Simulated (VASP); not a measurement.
# CaF2 (Fluorite): zone-centre modes, functional by functional

Aim: the vibrations of CaF2 (Fluorite) at the zone centre, at several levels of theory. The starting structure is a measured crystal structure from the Crystallography Open Database.

Calculated with VASP 6.6.1; Kohn-Sham DFT with plane waves and PAW; LDA, PBEsol, PBE, PBEsol + D3(BJ), r2SCAN and r2SCAN + rVV10.

## 1. Starting point

It takes space group Fm-3m (No. 225, cubic). The conventional cell has a = 5.462 Å, b = 5.462 Å, c = 5.462 Å, α = 90.00°, β = 90.00°, γ = 90.00°. Nearest to Ca lie 8 F at 2.37 Å. Nearest to F lie 4 Ca at 2.37 Å. Farther neighbours and most contacts between anions are not listed.

As a file:

```cif
data_structure
_symmetry_space_group_name_H-M 'P 1'
_symmetry_Int_Tables_number 1
_cell_length_a 3.8622
_cell_length_b 3.8622
_cell_length_c 3.8622
_cell_angle_alpha 60.000
_cell_angle_beta 60.000
_cell_angle_gamma 60.000
_cell_volume 40.74
loop_
_atom_site_label
_atom_site_type_symbol
_atom_site_fract_x
_atom_site_fract_y
_atom_site_fract_z
_atom_site_occupancy
Ca1 Ca 0.00000 0.00000 0.00000 1
F2 F 0.75000 0.75000 0.75000 1
F3 F 0.25000 0.25000 0.25000 1
```

## 2. Modes with LDA

LDA, the lowest rung, knows the local density alone. The cell comes from a relaxation at this level, not shown (37.99 Å³).

INCAR

```
SYSTEM = CaF2
PREC = Accurate
ENCUT = 520
EDIFF = 1E-08
NELM = 100
ISMEAR = 0
SIGMA = 0.03
LREAL = .FALSE.
ALGO = Normal
GGA = CA
NBANDS = 18
LORBIT = 11
LWAVE = .FALSE.
LCHARG = .FALSE.
KPAR = 4
IBRION = 8
LEPSILON = .TRUE.
ISIF = 2
```

POSCAR

```
CaF2
1.0
    0.0000000000      2.6682843244      2.6682843244
    2.6682843244      0.0000000000      2.6682843244
    2.6682843244      2.6682843244      0.0000000000
Ca F
1 2
Direct
    0.0000000000      0.0000000000      0.0000000000
    0.7500000000      0.7500000000      0.7500000000
    0.2500000000      0.2500000000      0.2500000000
```

KPOINTS

```
Automatic mesh
0
Gamma
10 10 10
0 0 0
```

Potentials, in the order of the species: Ca_sv and F (LDA family, release 64).

Run with:

```
> mpirun -np 4 vasp_std
```

Log:

```text
[banner, memory and clock lines left out]
running    4 mpi-ranks, on    1 nodes
 distrk:  each k-point on    1 cores,    4 groups
 distr:  one band on    1 cores,    1 groups

 POSCAR found type information on POSCAR CaF
 POSCAR found :  2 types and       3 ions
 LDA part: xc-table for (Slater(with rela. corr.)+CA(PZ))
 , standard interpolation
 POSCAR, INCAR and KPOINTS ok, starting setup
 FFT: planning ... GRIDC
 FFT: planning ... GRID_SOFT
 FFT: planning ... GRID
 WAVECAR not read
 entering main loop
       N       E                     dE             d eps       ncg     rms          rms(c)
DAV:   1     0.212613067412E+03    0.21261E+03   -0.13759E+04  1692   0.137E+03
DAV:   2    -0.960101972974E+01   -0.22221E+03   -0.21618E+03  2084   0.361E+02
DAV:   3    -0.199263979434E+02   -0.10325E+02   -0.10298E+02  1794   0.838E+01
DAV:   4    -0.202845558297E+02   -0.35816E+00   -0.35776E+00  2862   0.127E+01
DAV:   5    -0.202874502457E+02   -0.28944E-02   -0.28943E-02  1862   0.115E+00    0.770E+00
DAV:   6    -0.190688414891E+02    0.12186E+01   -0.53098E+00  1730   0.164E+01    0.303E+00
DAV:   7    -0.190268556916E+02    0.41986E-01   -0.15552E-01  1976   0.373E+00    0.165E+00
DAV:   8    -0.190066369484E+02    0.20219E-01   -0.31033E-02  2098   0.195E+00    0.168E-01
DAV:   9    -0.190070629573E+02   -0.42601E-03   -0.42871E-03  2360   0.506E-01    0.112E-01
DAV:  10    -0.190072014825E+02   -0.13853E-03   -0.37289E-04  1910   0.167E-01    0.218E-02
DAV:  11    -0.190072073912E+02   -0.59087E-05   -0.23181E-05  1978   0.524E-02    0.943E-03
DAV:  12    -0.190072067004E+02    0.69071E-06   -0.78638E-06  2678   0.265E-02    0.323E-03
DAV:  13    -0.190072068163E+02   -0.11588E-06   -0.12731E-06  1886   0.110E-02    0.228E-03
DAV:  14    -0.190072067329E+02    0.83390E-07   -0.44415E-07  1882   0.486E-03    0.271E-04
DAV:  15    -0.190072067333E+02   -0.33015E-09   -0.47261E-09  1148   0.779E-04
   1 F= -.19007207E+02 E0= -.19007207E+02  d E =-.240562E-39
 Linear response reoptimize wavefunctions to high precision
DAV:   1    -0.190072067332E+02    0.90040E-10   -0.13730E-09  1386   0.373E-04
DAV:   2    -0.190072067333E+02   -0.76398E-10   -0.39951E-10   886   0.141E-04
 Linear response G [H, r] |phi>, progress :
  Direction:   1
       N       E                     dE             d eps       ncg     rms
RMM:   1    -0.812000739799E+02   -0.81200E+02    0.54742E+02  3135   0.151E+02
RMM:   2    -0.819846651468E+02   -0.78459E+00   -0.12481E+01  2807   0.294E+01
RMM:   3    -0.827285206819E+02   -0.74386E+00   -0.39507E+00  3612   0.853E+00
RMM:   4    -0.828865386395E+02   -0.15802E+00   -0.75123E-01  4047   0.313E+00
RMM:   5    -0.829172842216E+02   -0.30746E-01   -0.13075E-01  3995   0.116E+00
RMM:   6    -0.829216655209E+02   -0.43813E-02   -0.28532E-02  4064   0.502E-01
RMM:   7    -0.829227345174E+02   -0.10690E-02   -0.59128E-03  4047   0.221E-01
RMM:   8    -0.829229324530E+02   -0.19794E-03   -0.59300E-03  3921   0.101E-01
RMM:   9    -0.829229864418E+02   -0.53989E-04    0.12418E-02  3932   0.470E-02
RMM:  10    -0.829229680323E+02    0.18410E-04    0.66045E-03  3972   0.227E-02
RMM:  11    -0.829229899463E+02   -0.21914E-04    0.88691E-03  3968   0.108E-02
RMM:  12    -0.829229841519E+02    0.57943E-05    0.25565E-03  3896   0.536E-03
RMM:  13    -0.829229879176E+02   -0.37657E-05    0.30913E-03  3768   0.265E-03
RMM:  14    -0.829229866321E+02    0.12854E-05    0.82302E-04  3506   0.136E-03
RMM:  15    -0.829229872901E+02   -0.65802E-06    0.91079E-04  3214   0.696E-04
RMM:  16    -0.829229870279E+02    0.26227E-06    0.23419E-04  2863   0.366E-04
RMM:  17    -0.829229871912E+02   -0.16334E-06    0.25616E-04  2561   0.206E-04
RMM:  18    -0.829229870782E+02    0.11307E-06    0.66905E-05  2288   0.129E-04
RMM:  19    -0.829229870291E+02    0.49106E-07    0.68731E-05  2061   0.920E-05
RMM:  20    -0.829229870132E+02    0.15835E-07    0.10732E-05  1867   0.752E-05
RMM:  21    -0.829229870068E+02    0.63964E-08    0.13504E-05  1725   0.674E-05
RMM:  22    -0.829229869990E+02    0.77773E-08    0.28603E-06  1640   0.646E-05
RMM:  23    -0.829229870003E+02   -0.12884E-08   -0.25636E-06  1582   0.632E-05
RMM:  24    -0.829229869999E+02    0.46924E-09    0.20037E-06  1550   0.624E-05
 Linear response G [H, r] |phi>, progress :
  Direction:   2
       N       E                     dE             d eps       ncg     rms
RMM:   1    -0.809123270463E+02   -0.80912E+02    0.56803E+02  3144   0.150E+02
RMM:   2    -0.809570049891E+02   -0.44678E-01   -0.13136E+01  2802   0.295E+01
RMM:   3    -0.816355377648E+02   -0.67853E+00   -0.37419E+00  3603   0.835E+00
RMM:   4    -0.817941953411E+02   -0.15866E+00   -0.73162E-01  4022   0.313E+00
RMM:   5    -0.818249754065E+02   -0.30780E-01   -0.13410E-01  3984   0.122E+00
RMM:   6    -0.818295068631E+02   -0.45315E-02   -0.28778E-02  4041   0.534E-01
RMM:   7    -0.818305966604E+02   -0.10898E-02   -0.84853E-03  4040   0.241E-01
RMM:   8    -0.818308558814E+02   -0.25922E-03    0.54124E-03  3941   0.114E-01
RMM:   9    -0.818308872375E+02   -0.31356E-04   -0.63349E-04  3932   0.546E-02
RMM:  10    -0.818308667809E+02    0.20457E-04    0.33990E-03  3969   0.265E-02
RMM:  11    -0.818308933302E+02   -0.26549E-04    0.57737E-03  3963   0.130E-02
RMM:  12    -0.818308942002E+02   -0.87002E-06    0.21969E-03  3925   0.657E-03
[...]
RMM:  18    -0.151318275170E+00    0.15866E-06   -0.14026E-08  5989   0.754E-05    0.908E-06
 change of polarisation eV/A/(eV/A) component  2 :     0.000     0.285    -0.002
 dielectric tensor                  component  2 :     0.000     2.359    -0.009
 Linear response to external field, progress :
  Direction:   3
       N       E                     dE             d eps       ncg     rms          rms(c)
RMM:   1    -0.150733555930E+00   -0.15073E+00   -0.20566E-01  7836   0.361E+00
RMM:   2    -0.153250337031E+00   -0.25168E-02   -0.23087E-02  6796   0.787E-01    0.683E-01
RMM:   3    -0.145936753389E+00    0.73136E-02   -0.93819E-03  6640   0.706E-01    0.335E-01
RMM:   4    -0.148230119950E+00   -0.22934E-02   -0.46654E-03  7196   0.533E-01    0.101E-01
RMM:   5    -0.150844295995E+00   -0.26142E-02   -0.18079E-03  7661   0.239E-01    0.205E-02
RMM:   6    -0.151245360957E+00   -0.40106E-03   -0.41891E-04  8250   0.903E-02    0.114E-02
RMM:   7    -0.151331021325E+00   -0.85660E-04   -0.69229E-05  8095   0.383E-02    0.331E-03
RMM:   8    -0.151300055778E+00    0.30966E-04   -0.30188E-05  8429   0.177E-02    0.300E-03
RMM:   9    -0.151303728168E+00   -0.36724E-05   -0.96214E-06  8742   0.814E-03    0.315E-03
RMM:  10    -0.151301396559E+00    0.23316E-05   -0.56417E-06  8434   0.442E-03    0.567E-03
RMM:  11    -0.151314400550E+00   -0.13004E-04   -0.24324E-06  7563   0.385E-03    0.104E-03
RMM:  12    -0.151317935043E+00   -0.35345E-05   -0.18543E-06  8229   0.187E-03    0.895E-04
RMM:  13    -0.151318748850E+00   -0.81381E-06   -0.99481E-07  8440   0.704E-04    0.982E-04
RMM:  14    -0.151319037625E+00   -0.28878E-06   -0.46049E-07  7581   0.405E-04    0.633E-04
RMM:  15    -0.151319026271E+00    0.11354E-07   -0.20740E-07  7983   0.229E-04    0.414E-04
RMM:  16    -0.151318712633E+00    0.31364E-06   -0.73187E-08  7474   0.150E-04    0.225E-04
RMM:  17    -0.151318389296E+00    0.32334E-06   -0.31531E-08  6953   0.122E-04    0.741E-05
RMM:  18    -0.151318260157E+00    0.12914E-06   -0.14606E-08  6016   0.761E-05    0.980E-06
 change of polarisation eV/A/(eV/A) component  3 :    -0.001    -0.001     0.285
 dielectric tensor                  component  3 :    -0.003    -0.003     2.359
 Linear response DOF=           2
 Linear response progress:
  Degree of freedom:   1/  2
       N       E                     dE             d eps       ncg     rms          rms(c)
RMM:   1    -0.440759582724E+00   -0.44076E+00    0.23069E-01  4350   0.944E+00
RMM:   2    -0.403462500970E+00    0.37297E-01   -0.48176E-02  5724   0.197E+00    0.215E-01
RMM:   3    -0.404287041067E+00   -0.82454E-03   -0.19995E-02  7475   0.585E-01    0.156E-01
RMM:   4    -0.404608680930E+00   -0.32164E-03   -0.33478E-03  8127   0.246E-01    0.808E-02
RMM:   5    -0.404379328444E+00    0.22935E-03   -0.37459E-04  7710   0.112E-01    0.847E-03
RMM:   6    -0.404455225957E+00   -0.75898E-04   -0.17159E-04  8542   0.526E-02    0.108E-02
RMM:   7    -0.404445374488E+00    0.98515E-05   -0.31232E-05  8592   0.224E-02    0.764E-03
RMM:   8    -0.404416273418E+00    0.29101E-04   -0.12130E-05  8335   0.123E-02    0.284E-03
RMM:   9    -0.404404684782E+00    0.11589E-04   -0.71215E-06  8505   0.689E-03    0.905E-04
RMM:  10    -0.404403818421E+00    0.86636E-06   -0.94757E-06  8925   0.404E-03    0.901E-04
RMM:  11    -0.404400027874E+00    0.37905E-05   -0.69686E-06  8125   0.277E-03    0.199E-04
RMM:  12    -0.404399341624E+00    0.68625E-06   -0.58607E-06  8817   0.183E-03    0.564E-05
RMM:  13    -0.404399516642E+00   -0.17502E-06   -0.39976E-06  9152   0.122E-03    0.569E-05
RMM:  14    -0.404399420882E+00    0.95760E-07   -0.28777E-06  8850   0.907E-04    0.975E-05
[...]
RMM:  21    -0.404400707346E+00    0.24189E-07   -0.37770E-07  8170   0.177E-04    0.608E-06
RMM:  22    -0.404400739211E+00   -0.31866E-07   -0.29473E-07  7852   0.144E-04    0.572E-06
RMM:  23    -0.404400737260E+00    0.19508E-08   -0.22533E-07  7228   0.117E-04    0.893E-06
RMM:  24    -0.404400742693E+00   -0.54324E-08   -0.17659E-07  6623   0.962E-05    0.104E-05
RMM:  25    -0.404400744524E+00   -0.18314E-08   -0.14145E-07  5958   0.797E-05    0.121E-05
RMM:  26    -0.404400742173E+00    0.23510E-08   -0.10835E-07  5513   0.664E-05    0.138E-05
RMM:  27    -0.404400754471E+00   -0.12298E-07   -0.90522E-08  6851   0.560E-05    0.140E-05
RMM:  28    -0.404400759797E+00   -0.53255E-08   -0.69982E-08  5669   0.467E-05    0.146E-05
 first order change of Fermi-energy  -0.48823E-05
 force on displaced ion       1 direction 1 :  -5.720   0.000   0.000
 Born effective charge ion    1 direction 1 :   2.377   0.000   0.000
 Linear response progress:
  Degree of freedom:   2/  2
       N       E                     dE             d eps       ncg     rms          rms(c)
RMM:   1    -0.535366684418E+00   -0.53537E+00    0.48877E-01 12279   0.449E+00
RMM:   2    -0.522232479714E+00    0.13134E-01   -0.14497E-02 10288   0.921E-01    0.891E-02
RMM:   3    -0.523526929370E+00   -0.12944E-02   -0.14198E-03 12532   0.206E-01    0.459E-02
RMM:   4    -0.525170730918E+00   -0.16438E-02   -0.61423E-04 12283   0.131E-01    0.993E-03
RMM:   5    -0.525314491493E+00   -0.14376E-03   -0.19211E-04 14678   0.498E-02    0.380E-03
RMM:   6    -0.525291394191E+00    0.23097E-04   -0.27485E-05 15101   0.192E-02    0.150E-03
RMM:   7    -0.525279950681E+00    0.11444E-04   -0.48751E-06 15083   0.782E-03    0.478E-04
RMM:   8    -0.525281142307E+00   -0.11916E-05   -0.97311E-07 15362   0.338E-03    0.122E-04
RMM:   9    -0.525281793349E+00   -0.65104E-06    0.31679E-07 15710   0.148E-03    0.584E-05
RMM:  10    -0.525281609135E+00    0.18421E-06    0.35990E-07 15730   0.691E-04    0.504E-05
RMM:  11    -0.525281666804E+00   -0.57669E-07   -0.65600E-07 15704   0.332E-04    0.152E-05
RMM:  12    -0.525281549989E+00    0.11682E-06   -0.16095E-07 16038   0.162E-04    0.606E-06
RMM:  13    -0.525281541844E+00    0.81444E-08   -0.16193E-07 16132   0.778E-05    0.672E-06
RMM:  14    -0.525281587906E+00   -0.46062E-07   -0.28420E-08 15966   0.374E-05    0.344E-06
RMM:  15    -0.525281604989E+00   -0.17083E-07   -0.61575E-09 16017   0.192E-05    0.814E-07
RMM:  16    -0.525281597864E+00    0.71250E-08    0.60695E-09 15446   0.981E-06    0.173E-06
 first order change of Fermi-energy   0.56713E-04
 force on displaced ion       2 direction 1 :  -5.460   0.000   0.000
 Born effective charge ion    2 direction 1 :  -1.189   0.000   0.000
 Born effective charges drift removed
 Linear response finished
```

Wall time 4.5 min (4 MPI ranks of AMD EPYC 7R43, shared host); peak memory 1.9 GiB.

Lines that name or quote the potential files are left out of all logs, and their timing lines are given in words.

[end of part 1 of 3]

[Lines on the potential files, build, host, timing and source positions are cut from VASP's logs without a mark.]

[Logs are printed without paths, hosts, clocks, repeated set-up lines and the standing remarks that a program may print on its own settings, such as how far it seeks lower states.]

[Hosts, paths, dates, database ids (printed as entryN), source tags and the programs' standing remarks are cut or masked in the printed files.]
